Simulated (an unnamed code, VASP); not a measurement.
**SnSeS in two plane-wave programs**

Aim: how closely do two programs agree when they are given the same cell, functional and k mesh? Of the first pair: The structure shown is the start of the unnamed-code relaxation below; VASP solves that cell, so the two are compared at the walk's first step.

Calculated with the unnamed code; plane waves, with VASP 6.6.1 beside it; PBE.

### 1. Set-up

The cell holds 3 atoms: 1 Sn, 1 Se and 1 S. Its edges and angles: a = 3.317 Å, b = 3.317 Å, c = 29.354 Å, α = 90.0°, β = 90.0°, γ = 120.0°. Vacuum lies along c. The height across the vacuum is the one that the program set for its solve, not the one typed.

### 2. The unnamed code: relaxation, PBE

The unnamed code runs on its default PAW (the set named soft_2) files.

The two programs are compared at the cell with which this relaxation starts, whose forces are those of its first step.

Input file input.yaml:

```yaml
crystal:
  lattice:
    - [3.31702573, 0.0, 0.0]
    - [-1.65851287, 2.87262855, 0.0]
    - [0.0, 0.0, 18.92030911]
  atoms:
    - { symbol: Sn, position: [0.0, 0.0, 0.49346447] }
    - { symbol: Se, position: [0.66666667, 0.33333333, 0.57338539] }
    - { symbol: S, position: [0.33333333, 0.66666667, 0.42661461] }
  periodic: [true, true, false]
kpoints:
  mp_grid: { grid: [8, 8, 1] }
scf:
  occupations: { method: fermi_dirac, width: 0.05 }
hamiltonian:
  xc: pbe
  pseudopotentials: { kind: paw }
output:
  forces: true
  stress: true
relax:
  f_tol: 0.02
  max_steps: 50
  cell: {}
```

On the command line:

```bash
dft run input.yaml --threads 4 --pin off --max-ram 8192MiB --backend cpu --events-out ev --progress --plain --runs-dir out
```

Numbers of over 12 decimals in the logs are rounded to 6 here.

Log:

```text
Warning: crystal.periodic: the lattice vector that does not repeat stood 0.000° off the slab's normal, 18.920 Å along it as the deck builds it. The run solves the slab on a vector along the normal, 29.354 Å long, with every atom where it was (on the deck's vector they left 16.14 Å outside them, and the widest stretch free of ions among them is 1.51 Å). A fractional position that the run reports is one of the run's ce [...]
crystal.periodic: the lattice vector that does not repeat stood 0.000° off the slab's normal, 18.920 Å along it as the deck builds it. The run solves the slab on a vector along the normal, 29.354 Å long, with every atom where it was (on the deck's vector they left 16.14 Å outside them, and the widest stretch free of ions among them is 1.51 Å). A fractional position that the run reports is one of the run's cell, which [...]
Engine: dft, aarch64-unknown-linux-gnu
Pseudopotentials: kind: paw
Pseudopotential: Sn, paw, valence charge 14, recommended cutoff 420 eV (normal), Sn.paw
Pseudopotential: Se, paw, valence charge 16, recommended cutoff 420 eV (normal), Se.paw
Pseudopotential: S, paw, valence charge 6, recommended cutoff 420 eV (normal), S.paw
Functional definition: PBE
  parameter kappa = 0.804
  parameter beta = 0.066725
  exchange = pbe_x(kappa = kappa, mu = beta*pi^2/3)
  correlation = pbe_c(beta = beta)
Crystal: 3 atoms, lattice volume = 279.701 Å³
Basis set: ecut = 420 eV, 5535 PW (Γ), exchange–correlation on 48×48×400 points (8 copies of the dense FFT grid, shifted against one another)
Bands: 22, of which v1, the nominal top of the filled ones, is band 18 counted from 1 (17 counted from 0)
Symmetry: 6 space group operations
Space group: P3m1 (ITA 156), of the structure as read, at distance tolerance 6.5e-5 Å
k-points: 10 of 64 (time reversal used)
Non-local potential: Sn, projectors of the file, l = 0: 2, l = 1: 2, l = 2: 2, l = 3: 2
Non-local potential: Se, projectors of the file, l = 0: 2, l = 1: 2, l = 2: 3, l = 3: 1
Non-local potential: S, projectors of the file, l = 0: 2, l = 1: 2, l = 2: 2
PAW form: soft (Blöchl's): semilocal exchange-correlation on the pseudo side does not see the compensation charge
PAW one-centre angular grid: Sn, 590 points (default); XC on 64 Gauss nodes
PAW one-centre angular grid: Se, 590 points (default); XC on 64 Gauss nodes
PAW one-centre angular grid: S, 110 points (default); XC on 64 Gauss nodes
Initial density: superposition of atomic densities (neutral atoms: chi_scale 0, normalization atom), corrected by the library's trained network
Initial wavefunctions: pseudopotential atomic-orbital guess
Functional: x = pbe(κ = 0.804, μ = 0.219515), c = pbe(β = 0.066725)
SCF iter   1: F=—  HF=-12393.472243 eV  |F-HF|=—  |Δ(HF+E_count)|=         —  Δρ=1.73e-3  dr2=7.97e-2  ethr=1.77e-3  ⟨swp⟩=16.8  Hψ=2039  notcnv=0
[...]
Basis set: ecut = 420 eV, 7095 PW (Γ), exchange–correlation on 54×54×400 points (8 copies of the dense FFT grid, shifted against one another)
Initial wavefunctions: pseudopotential atomic-orbital guess (no wavefunctions were taken with the density)
iter 1 solved again at ethr=6.05e-7 eV; its pass at ethr=3.10e-3 eV (dr2=2.18e-4 eV) is discarded
SCF iter   1: F=—  HF=-12396.378559 eV  |F-HF|=—  |Δ(HF+E_count)|=         —  Δρ=5.07e-4  dr2=3.41e-5  ethr=6.05e-7  ⟨swp⟩=5.9  Hψ=2556  notcnv=0
preconditioner: auto → none  [insulator: Δε(μ)=0.954 eV  Ē_g=9.401 eV  σ=0.050 eV  W_gap=1.00  n_scr=16 (ndim 8)  ℏωp=7.8 eV  f_vac=0.769  D(μ)=0.00/eV (n_scr^D=0)  ε∞_Penn≈1.7]
SCF iter   2: F=—  HF=-12396.386290 eV  |F-HF|=—  |Δ(HF+E_count)|=   7.73e-3  Δρ=2.54e-4  dr2=1.17e-5  ethr=9.46e-8  ⟨swp⟩=2.9  Hψ=448  notcnv=0
SCF iter   3: F=—  HF=-12396.389429 eV  |F-HF|=—  |Δ(HF+E_count)|=   3.14e-3  Δρ=9.61e-5  dr2=1.44e-4  ethr=3.26e-8  ⟨swp⟩=4.7  Hψ=484  notcnv=0  recentre
SCF iter   4: F=—  HF=-12396.389391 eV  |F-HF|=—  |Δ(HF+E_count)|=   3.75e-5  Δρ=7.70e-5  dr2=5.24e-6  ethr=3.26e-8  ⟨swp⟩=2.8  Hψ=376  notcnv=0
SCF iter   5: F=—  HF=-12396.389839 eV  |F-HF|=—  |Δ(HF+E_count)|=   4.48e-4  Δρ=3.04e-6  dr2=7.92e-8  ethr=1.45e-8  ⟨swp⟩=3.0  Hψ=341  notcnv=0
SCF iter   6: F=—  HF=-12396.389828 eV  |F-HF|=—  |Δ(HF+E_count)|=   1.15e-5  Δρ=1.15e-6  dr2=7.96e-9  ethr=2.20e-10  ⟨swp⟩=3.2  Hψ=414  notcnv=0
SCF iter   7: F=—  HF=-12396.389828 eV  |F-HF|=—  |Δ(HF+E_count)|=   3.05e-8  Δρ=5.05e-7  dr2=8.70e-10  ethr=2.21e-11  ⟨swp⟩=2.9  Hψ=403  notcnv=0
SCF iter   8: F=—  HF=-12396.389828 eV  |F-HF|=—  |Δ(HF+E_count)|=   6.89e-8  Δρ=2.37e-7  dr2=1.20e-10  ethr=2.42e-12  ⟨swp⟩=3.5  Hψ=430  notcnv=0
SCF iter   9: F=-12396.389828 eV  HF=-12396.389828 eV  |F-HF|=9.09e-12  |Δ(HF+E_count)|=   7.18e-8  Δρ=3.14e-8  dr2=5.38e-12  ethr=1.00e-12  ⟨swp⟩=7.8  Hψ=1365  notcnv=0
SCF 7 converged in 9 iterations: F = -12396.389828 eV  dr2 = 5.38e-12
relax step   7: F+E_penalty+E_count = -12396.38982766 eV  Δ(F+E_penalty+E_count) = -1.129e-2 eV  max|allowed force component| = 1.122e-2 eV/Å  Δτ_max = 0.0000 Å  P = +0.116 N/m  Ω = 363.153 Å³  fix = [c, alpha, beta]  reactions: c +0.000 N/m  stress off target by 1.16e-1 N/m on what of the cell is left free  SCF on the basis re-selected at this cell (its energy is not comparable with the rows above)  (9 SCF iters)
[...]
relax step   8: F+E_penalty+E_count = -12396.38994832 eV  Δ(F+E_penalty+E_count) = -1.207e-4 eV  max|allowed force component| = 4.924e-3 eV/Å  Δτ_max = 0.0027 Å  P = +0.019 N/m  Ω = 364.169 Å³  energy of the carried Pulay correction = -4.708e-5 eV  fix = [c, alpha, beta]  reactions: c +0.000 N/m  (6 SCF iters, dr2 threshold 2.05e-8 eV, accepted)
[...]
relax step   9: F+E_penalty+E_count = -12396.38999029 eV  Δ(F+E_penalty+E_count) = -4.197e-5 eV  max|allowed force component| = 4.918e-3 eV/Å  Δτ_max = 0.0000 Å  P = +0.018 N/m  Ω = 364.169 Å³  fix = [c, alpha, beta]  reactions: c +0.000 N/m  stress off target by 1.85e-2 N/m on what of the cell is left free  SCF on the basis re-selected at this cell (its energy is not comparable with the rows above)  (8 SCF iters)
basis re-selected at this cell: Δ(F+E_penalty+E_count) = -4.197e-5 eV, ΔP = -0.000 N/m vs the last step (what re-selecting the basis moved, of the pressure what is left beyond the Pulay correction that the steps carried, after the strain that the cell walked since its last selection, with what the two solves' SCF thresholds leave and, on support functions, any second-order correction that the steps lacked; it is no m [...]
SCF converged after 8 iterations
Free energy (F): -12396.389990 eV
Harris-Foulkes:  -12396.389990 eV  (|F-HF|=8.45e-9)
Internal energy: -12396.389981 eV  (E = F + TS)
E sigma→0 (E₀):  -12396.389986 eV
Entropy (-TS):   -0.000009 eV (-0.003 meV/atom)
Fermi energy:    -5.745853 eV
--- Per-component energies (eV) ---
  E_band       = -979.954311
  E_kinetic    = 410.980735
  E_local      = -59437.105618  (includes V_loc(G=0)·N_el)
  E_nonlocal   = -597.911562
  E_hartree    = 29536.313804
  E_xc         = -581.412916
  E_vxc        = -278.843078  (∫ρ·V_xc dr)
  E_paw        = -6653.327695  (= ΣΔE_a)
  E_vpaw       = -149.701791  (= ΣTr[D̂ρ^β])
  E_aug_tail   = -0.000608  (compensation charges beyond the density's cutoff)
  E_ewald      = 24926.073880
  E_smearing   = -0.000009  (= −TS)
  E_closure    = 0.000000  (closes the sum)
  Σ components = -12396.389990   (vs F -12396.389990, Δ=0.00e0)
--- Forces (eV/Å), atoms counted from 1 ---
  atom   1  Sn    -0.00000000    -0.00000000    -0.00491773
  atom   2  Se    -0.00000000    -0.00000000     0.00268968
  atom   3  S      0.00000000     0.00000000     0.00222833
  max |Σ_I F_I| component: 2.79e-7 eV/Å
--- 2D stress c σ (N/m, compression-positive) ---
        0.018475      -0.000000       0.000000
       -0.000000       0.018475      -0.000000
        0.000000      -0.000000       0.000000
  P = ½ c Tr σ = 0.0185 N/m
--- Relaxed structure (7 steps of the walk, 7 accepted, 2 SCFs on fresh bases) ---
  F+E_penalty+E_count = -12396.38999029 eV   max|allowed force component| = 4.918e-3 eV/Å   (the final SCF, on the basis selected at the relaxed cell)
  cell:  # Å, volume = 364.1692 Å³
    - [3.784891, 3.293926723433142e-9, 0]
    - [-1.892446, 3.277812, 0]
    - [0, 0, 29.353897]
  atoms:
    - { symbol: Sn, position: [-1.943685556166281e-19, 1.9436855561662993e-19, 0.319095] }
    - { symbol: Se, position: [0.666667, 0.333333, 0.374107] }
    - { symbol: S, position: [0.333333, 0.666667, 0.269423] }
```

Elapsed: 17 s, on 4 threads of Arm Neoverse V2, shared host; peak memory 0.69 GiB.

Reading the cycles: dr2 is the Hartree energy of the density residual (eV), the measure of convergence; HF is the Harris–Foulkes estimate of the energy, which meets the free energy F at convergence.

### 3. VASP: single point, PBE, start cell, pair 1

The same cell, functional, mesh and smearing now go to VASP, with its own data sets.

Lines of VASP's logs that name or quote its potential files are left out.

Input file INCAR:

```
SYSTEM = SnSeS
PREC = Accurate
ENCUT = 400
EDIFF = 1E-06
NELM = 120
ISMEAR = -1
SIGMA = 0.05
LREAL = .FALSE.
ALGO = Normal
GGA = PE
NBANDS = 19
LORBIT = 11
LWAVE = .FALSE.
LCHARG = .FALSE.
ISIF = 2
LDIPOL = .TRUE.
IDIPOL = 3
DIPOL = 0.5 0.5 0.321
LVHAR = .TRUE.
LASPH = .TRUE.
GGA_COMPAT = .FALSE.
EFERMI = MIDGAP
NELMDL = -8
KPAR = 2
```

Input file POSCAR:

```
SnSeS
1.0
    3.3170260000      0.0000000000      0.0000000000
   -1.6585130000      2.8726290000      0.0000000000
    0.0000000000      0.0000000000     29.3538970000
Sn Se S
1 1 1
Direct
    0.0000000000      0.0000000000      0.3180667971
    0.6666666667      0.3333333333      0.3695805364
    0.3333333333      0.6666666667      0.2749781400
```

Input file KPOINTS:

```
Automatic mesh
0
Gamma
8 8 1
0 0 0
```

PAW data sets: Sn_d, Se and S (PBE family, release 64).

On the command line:

```bash
mpirun -np 2 vasp_std
```

Log:

```text
[banner, memory and clock lines left out]
running    2 mpi-ranks, on    1 nodes
 distrk:  each k-point on    1 cores,    2 groups
 distr:  one band on    1 cores,    1 groups

 POSCAR found type information on POSCAR SnSeS
 POSCAR found :  3 types and       3 ions
 LDA part: xc-table for (Slater+PW92), standard interpolation
 POSCAR, INCAR and KPOINTS ok, starting setup
 FFT: planning ... GRIDC
 FFT: planning ... GRID_SOFT
 FFT: planning ... GRID
 WAVECAR not read
 entering main loop
       N       E                     dE             d eps       ncg     rms          rms(c)
DAV:   1     0.187497425275E+03    0.18750E+03   -0.10257E+04   460   0.906E+02
DAV:   2     0.107601444097E+02   -0.17674E+03   -0.17060E+03   491   0.228E+02
DAV:   3    -0.965134067801E+01   -0.20411E+02   -0.20327E+02   484   0.966E+01
DAV:   4    -0.101600955992E+02   -0.50875E+00   -0.50823E+00   565   0.174E+01
DAV:   5    -0.101695921625E+02   -0.94966E-02   -0.94944E-02   584   0.222E+00
DAV:   6    -0.101699458867E+02   -0.35372E-03   -0.35372E-03   583   0.338E-01
DAV:   7    -0.101699491749E+02   -0.32882E-05   -0.32880E-05   605   0.351E-02
DAV:   8    -0.101699493028E+02   -0.12792E-06   -0.12814E-06   496   0.602E-03    0.123E+01
DAV:   9    -0.967482184626E+01    0.49513E+00   -0.70557E-01   532   0.106E+01    0.802E+00
DAV:  10    -0.958986254389E+01    0.84959E-01   -0.80333E-01   524   0.701E+00    0.122E+00
DAV:  11    -0.956658703765E+01    0.23276E-01   -0.15042E-01   520   0.442E+00    0.690E-01
DAV:  12    -0.956669065735E+01   -0.10362E-03   -0.61586E-03   496   0.661E-01    0.258E-01
DAV:  13    -0.956649395101E+01    0.19671E-03   -0.79274E-04   567   0.394E-01    0.245E-01
DAV:  14    -0.956630825199E+01    0.18570E-03   -0.57100E-04   511   0.138E-01    0.116E-01
[...]
DAV:  21    -0.956667898192E+01   -0.34958E-04   -0.11253E-06   397   0.725E-03    0.239E-03
DAV:  22    -0.956668404418E+01   -0.50623E-05   -0.12816E-07   458   0.234E-03    0.397E-03
DAV:  23    -0.956669868423E+01   -0.14640E-04   -0.38623E-07   381   0.193E-03    0.148E-03
DAV:  24    -0.956670381690E+01   -0.51327E-05   -0.92364E-08   420   0.207E-03    0.811E-04
DAV:  25    -0.956670757553E+01   -0.37586E-05   -0.69370E-08   373   0.770E-04    0.470E-04
DAV:  26    -0.956670884341E+01   -0.12679E-05   -0.10576E-08   426   0.505E-04    0.303E-04
DAV:  27    -0.956671021465E+01   -0.13712E-05   -0.25038E-08   386   0.412E-04    0.292E-04
DAV:  28    -0.956671060599E+01   -0.39134E-06   -0.40570E-09   382   0.311E-04
   1 F= -.95667106E+01 E0= -.95667043E+01  d E =-.126843E-04
```

[end of part 1 of 2]

[Lines on the potential files, build, host, timing and source positions are cut from VASP's logs without a mark.]

[Logs are printed without paths, hosts, clocks, repeated set-up lines and the standing remarks that a program may print on its own settings, such as how far it seeks lower states.]

[Hosts, paths, dates, database ids (printed as entryN), source tags and the programs' standing remarks are cut or masked in the printed files.]

[VASP runs that did not converge can be left out without a line of their own.]
